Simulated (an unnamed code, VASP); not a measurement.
## Cross-check of GaS between VASP and the unnamed code

Wanted: the spread between two codes on one cell, functional and k mesh. Of the first pair: The structure shown is the start of the unnamed-code relaxation below; VASP solves that cell, so the two are compared at the walk's first step.

Method: plane waves, with VASP 6.6.1 beside it; PBE, in the unnamed code.

### Step 1. The starting structure

The cell holds 4 atoms: 2 Ga and 2 S. Its edges and angles: a = 4.118 Å, b = 3.653 Å, c = 28.891 Å, α = 90.0°, β = 90.0°, γ = 90.0°. Vacuum lies along c. The height across the vacuum is the one that the program set for its solve, not the one typed.

### Step 2. The unnamed code: relaxation, PBE

The unnamed code runs on its default PAW (the set named soft_2) files.

The two programs are compared at the cell with which this relaxation starts, whose forces are those of its first step.

The input, input.yaml:

```yaml
crystal:
  lattice:
    - [4.1182915, 0.0, 0.0]
    - [0.0, 3.65287449, 0.0]
    - [0.0, 0.0, 18.745636]
  atoms:
    - { symbol: Ga, position: [0.0, 0.0, 0.43210289] }
    - { symbol: Ga, position: [0.5, 0.5, 0.56789711] }
    - { symbol: S, position: [0.63, 0.5, 0.44473491] }
    - { symbol: S, position: [0.13, 0.0, 0.55526509] }
  periodic: [true, true, false]
kpoints:
  mp_grid: { grid: [7, 7, 1] }
scf:
  occupations: { method: fermi_dirac, width: 0.05 }
hamiltonian:
  xc: pbe
  pseudopotentials: { kind: paw }
output:
  forces: true
  stress: true
relax:
  f_tol: 0.02
  max_steps: 50
  cell: {}
```

Command:

```sh
dft run input.yaml --threads 4 --pin off --max-ram 8192MiB --backend cpu --events-out ev --progress --plain --runs-dir out
```

Numbers of over 12 decimals in the logs are rounded to 6 here.

Log:

```text
Warning: crystal.periodic: the lattice vector that does not repeat stood 0.000° off the slab's normal, 18.746 Å along it as the deck builds it. The run solves the slab on a vector along the normal, 28.891 Å long, with every atom where it was (on the deck's vector they left 16.20 Å outside them, and the widest stretch free of ions among them is 2.07 Å). A fractional position that the run reports is one of the run's ce [...]
crystal.periodic: the lattice vector that does not repeat stood 0.000° off the slab's normal, 18.746 Å along it as the deck builds it. The run solves the slab on a vector along the normal, 28.891 Å long, with every atom where it was (on the deck's vector they left 16.20 Å outside them, and the widest stretch free of ions among them is 2.07 Å). A fractional position that the run reports is one of the run's cell, which [...]
Engine: dft, x86_64-unknown-linux-gnu
Pseudopotentials: kind: paw
Pseudopotential: Ga, paw, valence charge 13, recommended cutoff 420 eV (normal), Ga.paw
Pseudopotential: S, paw, valence charge 6, recommended cutoff 420 eV (normal), S.paw
Functional definition: PBE
  parameter kappa = 0.804
  parameter beta = 0.066725
  exchange = pbe_x(kappa = kappa, mu = beta*pi^2/3)
  correlation = pbe_c(beta = beta)
Crystal: 4 atoms, lattice volume = 434.626 Å³
Basis set: ecut = 420 eV, 8409 PW (Γ), exchange–correlation on 60×50×400 points (8 copies of the dense FFT grid, shifted against one another)
Bands: 23, of which v1, the nominal top of the filled ones, is band 19 counted from 1 (18 counted from 0)
Symmetry: 4 space group operations
Space group: Pmn21 (ITA 31), of the structure as read, at distance tolerance 7.6e-5 Å
k-points: 16 of 49 (time reversal used)
Non-local potential: Ga, projectors of the file, l = 0: 2, l = 1: 2, l = 2: 3, l = 3: 1
Non-local potential: S, projectors of the file, l = 0: 2, l = 1: 2, l = 2: 2
PAW form: soft (Blöchl's): semilocal exchange-correlation on the pseudo side does not see the compensation charge
PAW one-centre angular grid: Ga, 590 points (default); XC on 64 Gauss nodes
PAW one-centre angular grid: S, 110 points (default); XC on 64 Gauss nodes
Initial density: superposition of atomic densities (neutral atoms: chi_scale 0, normalization atom), corrected by the library's trained network
Initial wavefunctions: pseudopotential atomic-orbital guess
Functional: x = pbe(κ = 0.804, μ = 0.219515), c = pbe(β = 0.066725)
SCF iter   1: F=—  HF=-9370.662266 eV  |F-HF|=—  |Δ(HF+E_count)|=         —  Δρ=2.31e-3  dr2=3.74e-2  ethr=1.77e-3  ⟨swp⟩=10.2  Hψ=2394  notcnv=0
preconditioner: auto → LDOS  [metal: Δε(μ)=0.022 eV  Ē_g=13.446 eV  σ=0.050 eV  W_gap=0.11  n_scr=44 (ndim 8)  ℏωp=11.0 eV  f_vac=0.765  D(μ)=2.08/eV (n_scr^D=8)  β→1.0]
[...]
SCF iter   3: F=—  HF=-9371.510958 eV  |F-HF|=—  |Δ(HF+E_count)|=   1.51e-3  Δρ=3.94e-4  dr2=1.17e-3  ethr=1.53e-5  ⟨swp⟩=3.1  Hψ=816  notcnv=0
SCF iter   4: F=—  HF=-9371.510603 eV  |F-HF|=—  |Δ(HF+E_count)|=   3.55e-4  Δρ=1.16e-4  dr2=1.13e-4  ethr=3.08e-6  ⟨swp⟩=2.6  Hψ=707  notcnv=0
SCF iter   5: F=—  HF=-9371.510567 eV  |F-HF|=—  |Δ(HF+E_count)|=   3.65e-5  Δρ=2.28e-5  dr2=1.80e-6  ethr=2.98e-7  ⟨swp⟩=3.1  Hψ=648  notcnv=0
SCF iter   6: F=-9371.510570 eV  HF=-9371.510569 eV  |F-HF|=3.28e-7  |Δ(HF+E_count)|=   2.64e-6  Δρ=8.07e-6  dr2=1.63e-7  ethr=1.05e-9  ⟨swp⟩=8.0  Hψ=2168  notcnv=0
SCF 5 converged in 6 iterations: F = -9371.510570 eV  dr2 = 1.63e-7
relax step   5: F+E_penalty+E_count = -9371.51056952 eV  Δ(F+E_penalty+E_count) = -1.243e-1 eV  max|allowed force component| = 1.672e-1 eV/Å  Δτ_max = 0.1006 Å  P = -0.325 N/m  Ω = 386.276 Å³  energy of the carried Pulay correction = +1.817e-3 eV  fix = [c, alpha, beta]  reactions: c -0.000 N/m  (6 SCF iters, dr2 threshold 4.00e-7 eV, accepted)
[...]
relax step   6: F+E_penalty+E_count = -9371.52144678 eV  Δ(F+E_penalty+E_count) = -1.088e-2 eV  max|allowed force component| = 2.518e-2 eV/Å  Δτ_max = 0.0416 Å  P = -0.027 N/m  Ω = 385.375 Å³  energy of the carried Pulay correction = +1.853e-3 eV  fix = [c, alpha, beta]  reactions: c -0.000 N/m  (6 SCF iters, dr2 threshold 4.00e-7 eV, accepted)
[...]
relax step   7: F+E_penalty+E_count = -9371.52162967 eV  Δ(F+E_penalty+E_count) = -1.829e-4 eV  max|allowed force component| = 1.758e-3 eV/Å  Δτ_max = 0.0058 Å  P = -0.006 N/m  Ω = 385.079 Å³  energy of the carried Pulay correction = +1.865e-3 eV  fix = [c, alpha, beta]  reactions: c -0.000 N/m  (6 SCF iters, dr2 threshold 3.96e-8 eV, accepted)
[...]
relax step   8: F+E_penalty+E_count = -9371.51995797 eV  Δ(F+E_penalty+E_count) = +1.672e-3 eV  max|allowed force component| = 1.752e-3 eV/Å  Δτ_max = 0.0000 Å  P = -0.009 N/m  Ω = 385.079 Å³  fix = [c, alpha, beta]  reactions: c -0.000 N/m  stress off target by 1.22e-2 N/m on what of the cell is left free  SCF on the basis re-selected at this cell (its energy is not comparable with the rows above)  (8 SCF iters)
basis re-selected at this cell: Δ(F+E_penalty+E_count) = +1.672e-3 eV, ΔP = -0.003 N/m vs the last step (what re-selecting the basis moved, of the pressure what is left beyond the Pulay correction that the steps carried, after the strain that the cell walked since its last selection, with what the two solves' SCF thresholds leave and, on support functions, any second-order correction that the steps lacked; it is no measure of the basis error at this ecutwfc). The dense FFT grid was sized anew with the basis: this SCF ran on 25×25×200 points, the steps before it on 30×25×200, so part of this shift can come from that change (see relax.cell in the input reference). [rest of the remark cut]
SCF converged after 8 iterations
Free energy (F): -9371.519958 eV
Harris-Foulkes:  -9371.519958 eV  (|F-HF|=4.46e-10)
Internal energy: -9371.508805 eV  (E = F + TS)
E sigma→0 (E₀):  -9371.514381 eV
Entropy (-TS):   -0.011153 eV (-2.788 meV/atom)
Fermi energy:    -4.002523 eV
--- Per-component energies (eV) ---
  E_band       = -573.734861
  E_kinetic    = 440.774283
  E_local      = -60085.700338  (includes V_loc(G=0)·N_el)
  E_nonlocal   = 905.153227
  E_hartree    = 29641.124540
  E_xc         = -331.411456
  E_vxc        = -289.082376  (∫ρ·V_xc dr)
  E_paw        = -5175.031845  (= ΣΔE_a)
  E_vpaw       = -827.128580  (= ΣTr[D̂ρ^β])
  E_aug_tail   = -0.000232  (compensation charges beyond the density's cutoff)
  E_ewald      = 25233.583016
  E_smearing   = -0.011153  (= −TS)
  E_closure    = 0.000000  (closes the sum)
  Σ components = -9371.519958   (vs F -9371.519958, Δ=0.00e0)
--- Forces (eV/Å), atoms counted from 1 ---
  atom   1  Ga     0.00004820     0.00000000    -0.00175182
  atom   2  Ga     0.00004820    -0.00000000     0.00175182
  atom   3  S     -0.00004808    -0.00000000     0.00087969
  atom   4  S     -0.00004808     0.00000000    -0.00087969
  max |Σ_I F_I| component: 2.33e-7 eV/Å
--- 2D stress c σ (N/m, compression-positive) ---
       -0.012167      -0.000000      -0.000000
       -0.000000      -0.005273      -0.000000
       -0.000000      -0.000000      -0.000000
  P = ½ c Tr σ = -0.0087 N/m
--- Relaxed structure (7 steps of the walk, 7 accepted, 1 SCFs on fresh bases) ---
  F+E_penalty+E_count = -9371.51995797 eV   max|allowed force component| = 1.752e-3 eV/Å   (the final SCF, on the basis selected at the relaxed cell)
  cell:  # Å, volume = 385.0789 Å³
    - [3.651112, 2.6077972962434267e-17, 0]
    - [2.3130844959708622e-17, 3.650569, 0]
    - [0, 0, 28.891098]
  atoms:
    - { symbol: Ga, position: [0.064996, -4.067677737758013e-18, 0.285412] }
    - { symbol: Ga, position: [0.564996, 0.5, 0.363426] }
    - { symbol: S, position: [0.565004, 0.5, 0.275424] }
    - { symbol: S, position: [0.065004, 4.067677737758012e-18, 0.373414] }
```

It took 21 s on 4 threads of Intel Xeon Platinum 8488C (Sapphire Rapids), shared host; peak memory 0.77 GiB.

Reading the cycles: dr2 is the Hartree energy of the density residual (eV), the measure of convergence; HF is the Harris–Foulkes estimate of the energy, which meets the free energy F at convergence.

### Step 3. VASP: single point, PBE, start cell, pair 1

The same cell, functional, mesh and smearing now go to VASP, with its own data sets.

Lines of VASP's logs that name or quote its potential files are left out.

The input, INCAR:

```
SYSTEM = GaS
PREC = Accurate
ENCUT = 400
EDIFF = 1E-06
NELM = 120
ISMEAR = -1
SIGMA = 0.05
LREAL = .FALSE.
ALGO = Normal
GGA = PE
NBANDS = 25
LORBIT = 11
LWAVE = .FALSE.
LCHARG = .FALSE.
ISIF = 2
LDIPOL = .TRUE.
IDIPOL = 3
DIPOL = 0.5 0.5 0.324
LVHAR = .TRUE.
LASPH = .TRUE.
GGA_COMPAT = .FALSE.
NELMDL = -8
```

The input, POSCAR:

```
GaS
1.0
    4.1182910000      0.0000000000      0.0000000000
    0.0000000000      3.6528740000      0.0000000000
    0.0000000000      0.0000000000     28.8910980000
Ga S
2 2
Direct
    0.0000000000      0.0000000000      0.2803646646
    0.5000001214      0.5000000000      0.3684731193
    0.6300001627      0.5000000000      0.2885608224
    0.1300000413      0.0000000000      0.3602769614
```

The input, KPOINTS:

```
Automatic mesh
0
Gamma
7 7 1
0 0 0
```

The projector-augmented-wave data sets are Ga_d and S (PBE family, release 64).

Command:

```sh
mpirun -np 1 vasp_std
```

Log:

```text
[banner, memory and clock lines left out]
running    1 mpi-ranks, on    1 nodes
 distrk:  each k-point on    1 cores,    1 groups
 distr:  one band on    1 cores,    1 groups

 POSCAR found type information on POSCAR GaS
 POSCAR found :  2 types and       4 ions
 LDA part: xc-table for (Slater+PW92), standard interpolation
 POSCAR, INCAR and KPOINTS ok, starting setup
 FFT: planning ... GRIDC
 FFT: planning ... GRID_SOFT
 FFT: planning ... GRID
 WAVECAR not read
 entering main loop
       N       E                     dE             d eps       ncg     rms          rms(c)
DAV:   1     0.230630869237E+03    0.23063E+03   -0.14347E+04   928   0.104E+03
DAV:   2     0.176849319134E+02   -0.21295E+03   -0.20843E+03  1034   0.241E+02
DAV:   3    -0.136399284138E+02   -0.31325E+02   -0.31011E+02  1071   0.938E+01
DAV:   4    -0.150692731611E+02   -0.14293E+01   -0.14248E+01  1197   0.225E+01
DAV:   5    -0.150899073167E+02   -0.20634E-01   -0.20618E-01  1164   0.263E+00
DAV:   6    -0.150905370564E+02   -0.62974E-03   -0.62967E-03  1158   0.466E-01
DAV:   7    -0.150905529784E+02   -0.15922E-04   -0.15921E-04  1167   0.743E-02
DAV:   8    -0.150905534730E+02   -0.49459E-06   -0.49487E-06  1128   0.124E-02    0.981E+00
DAV:   9    -0.145431049669E+02    0.54745E+00   -0.13526E+00  1208   0.168E+01    0.596E+00
DAV:  10    -0.145310598058E+02    0.12045E-01   -0.55268E-01  1180   0.474E+00    0.101E+00
DAV:  11    -0.145166176629E+02    0.14442E-01   -0.13520E-01  1102   0.412E+00    0.675E-01
DAV:  12    -0.145142706519E+02    0.23470E-02   -0.11325E-02  1046   0.116E+00    0.154E-01
DAV:  13    -0.145139264692E+02    0.34418E-03   -0.19332E-03  1304   0.390E-01    0.924E-02
DAV:  14    -0.145127042927E+02    0.12222E-02   -0.15853E-03  1000   0.214E-01    0.455E-02
[...]
DAV:  19    -0.145131242884E+02   -0.18893E-03   -0.18492E-05   950   0.205E-02    0.657E-03
DAV:  20    -0.145131982289E+02   -0.73941E-04   -0.51383E-06   817   0.141E-02    0.453E-03
DAV:  21    -0.145132825101E+02   -0.84281E-04   -0.58728E-06   779   0.989E-03    0.240E-03
DAV:  22    -0.145133051159E+02   -0.22606E-04   -0.10366E-06   735   0.893E-03    0.309E-03
DAV:  23    -0.145133268672E+02   -0.21751E-04   -0.11204E-06   736   0.464E-03    0.138E-03
DAV:  24    -0.145133359417E+02   -0.90745E-05   -0.39944E-07   756   0.242E-03    0.614E-04
DAV:  25    -0.145133417301E+02   -0.57884E-05   -0.28886E-07   722   0.187E-03    0.599E-04
DAV:  26    -0.145133427125E+02   -0.98240E-06   -0.26598E-08   773   0.115E-03
   1 F= -.14513343E+02 E0= -.14503888E+02  d E =-.189100E-01
```

(Continued in part 2 of 2.)

[Lines on the potential files, build, host, timing and source positions are cut from VASP's logs without a mark.]

[Logs are printed without paths, hosts, clocks, repeated set-up lines and the standing remarks that a program may print on its own settings, such as how far it seeks lower states.]

[Hosts, paths, dates, database ids (printed as entryN), source tags and the programs' standing remarks are cut or masked in the printed files.]

[VASP runs that did not converge can be left out without a line of their own.]
